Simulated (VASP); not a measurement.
## SrFe2As2: energy above the lowest point against volume scale, fitted and tested on a withheld row

System: SrFe2As2, 2 Sr, 4 Fe and 4 As in the cell, space group Fmmm. From the study “A VASP study of SrFe2As2 (optB86b-vdW): structure first, properties next”.

Method: optB86b-vdW, spin-polarised from an antiferromagnetic start; plane waves and PAW (Sr_sv, Fe, As) (VASP 6.6.1). Settings shared by all rows: PAW datasets (Sr_sv, Fe, As), PAW release PBE 64, 6×5×6 k-mesh, ENCUT 400 eV, ISMEAR 1, SIGMA 0.2 eV, starting moments 0 0 1.332 -1.332 1.332 -1.332 0 0 0 0 μB. Each value belongs to the state of the run that gave it; which state is the ground state of this level was not settled, though the lowest energy at equal settings points to it. Spin-orbit coupling is left out; it would split some degenerate bands. Only a few collinear orders were tried, on the cell as listed. No search among competing phases was made, and a listed structure need not be the one stable at ambient conditions. All values are for a static lattice at zero temperature.

Results; the value marked ? is withheld:

```csv
volume scale,energy above the lowest point (meV/atom)
0.94,19.81
0.96,?
0.98,2.37
1,0.00
1.02,1.04
1.04,5.11
1.06,11.90
```

Choose a law, fit it, and give the withheld energy above the lowest point (volume scale = 0.96).

**Law.** Energy against volume follows the Birch–Murnaghan form, which is a polynomial in the Eulerian strain: third order, a cubic in t = (V/1)^(−2/3) − 1. In symbols, E = c0 + c1 t + c2 t² + c3 t³, with energy above the lowest point in meV/atom.

**Fit.** Least squares on 6 rows gives c0 = -0.030038, c1 = 45.0516, c2 = 9736.08 and c3 = 9010.36.

```csv
volume scale,t,computed,fit,computed − fit
0.94,0.042113,19.81,19.807,0.003
0.98,0.01356,2.37,2.393,-0.023
1,0,0.00,-0.030,0.030
1.02,-0.013115,1.04,1.033,0.007
1.04,-0.025808,5.11,5.137,-0.027
1.06,-0.038101,11.90,11.889,0.011
```

The slope vanishes at t = -0.002321, so the minimum lies at V = 1 × (1 + t)^(−3/2) = 1.003.

Shape and fractional positions are held, so this modulus can lie above that of a cell free to relax.

**Prediction.** At volume scale = 0.96, t = 0.027588, so the law predicts 8.812 meV/atom. The computed value is 8.71 meV/atom, 0.102 below the prediction. The row lies between fitted rows, so this is an interpolation. The miss is 5.2 times the rms residual of the fit, 0.020.

Wall times in the study that this comes from, which may hold more runs than are used here (VASP, SCF, optB86b-vdW, spin-polarised, SrFe2As2, 10 atoms, k-mesh 6×5×6, cutoff 400 eV): 7 runs, 4 to 7.6 min each, on 8 MPI ranks of Intel Xeon Platinum 8259CL at 2.50GHz (Skylake/Cascade Lake), shared host.

[Lines on the potential files, build, host, timing and source positions are cut from VASP's logs without a mark.]

[Logs are printed without paths, hosts, clocks, repeated set-up lines and the standing remarks that a program may print on its own settings, such as how far it seeks lower states.]

[Hosts, paths, dates, database ids (printed as entryN), source tags and the programs' standing remarks are cut or masked in the printed files.]

[A measured line is paired with the nearest computed mode of its activity, which favours agreement.]

[In band tables of VASP the shares of atoms and orbitals are scaled to a sum of 1 inside the atoms' spheres.]
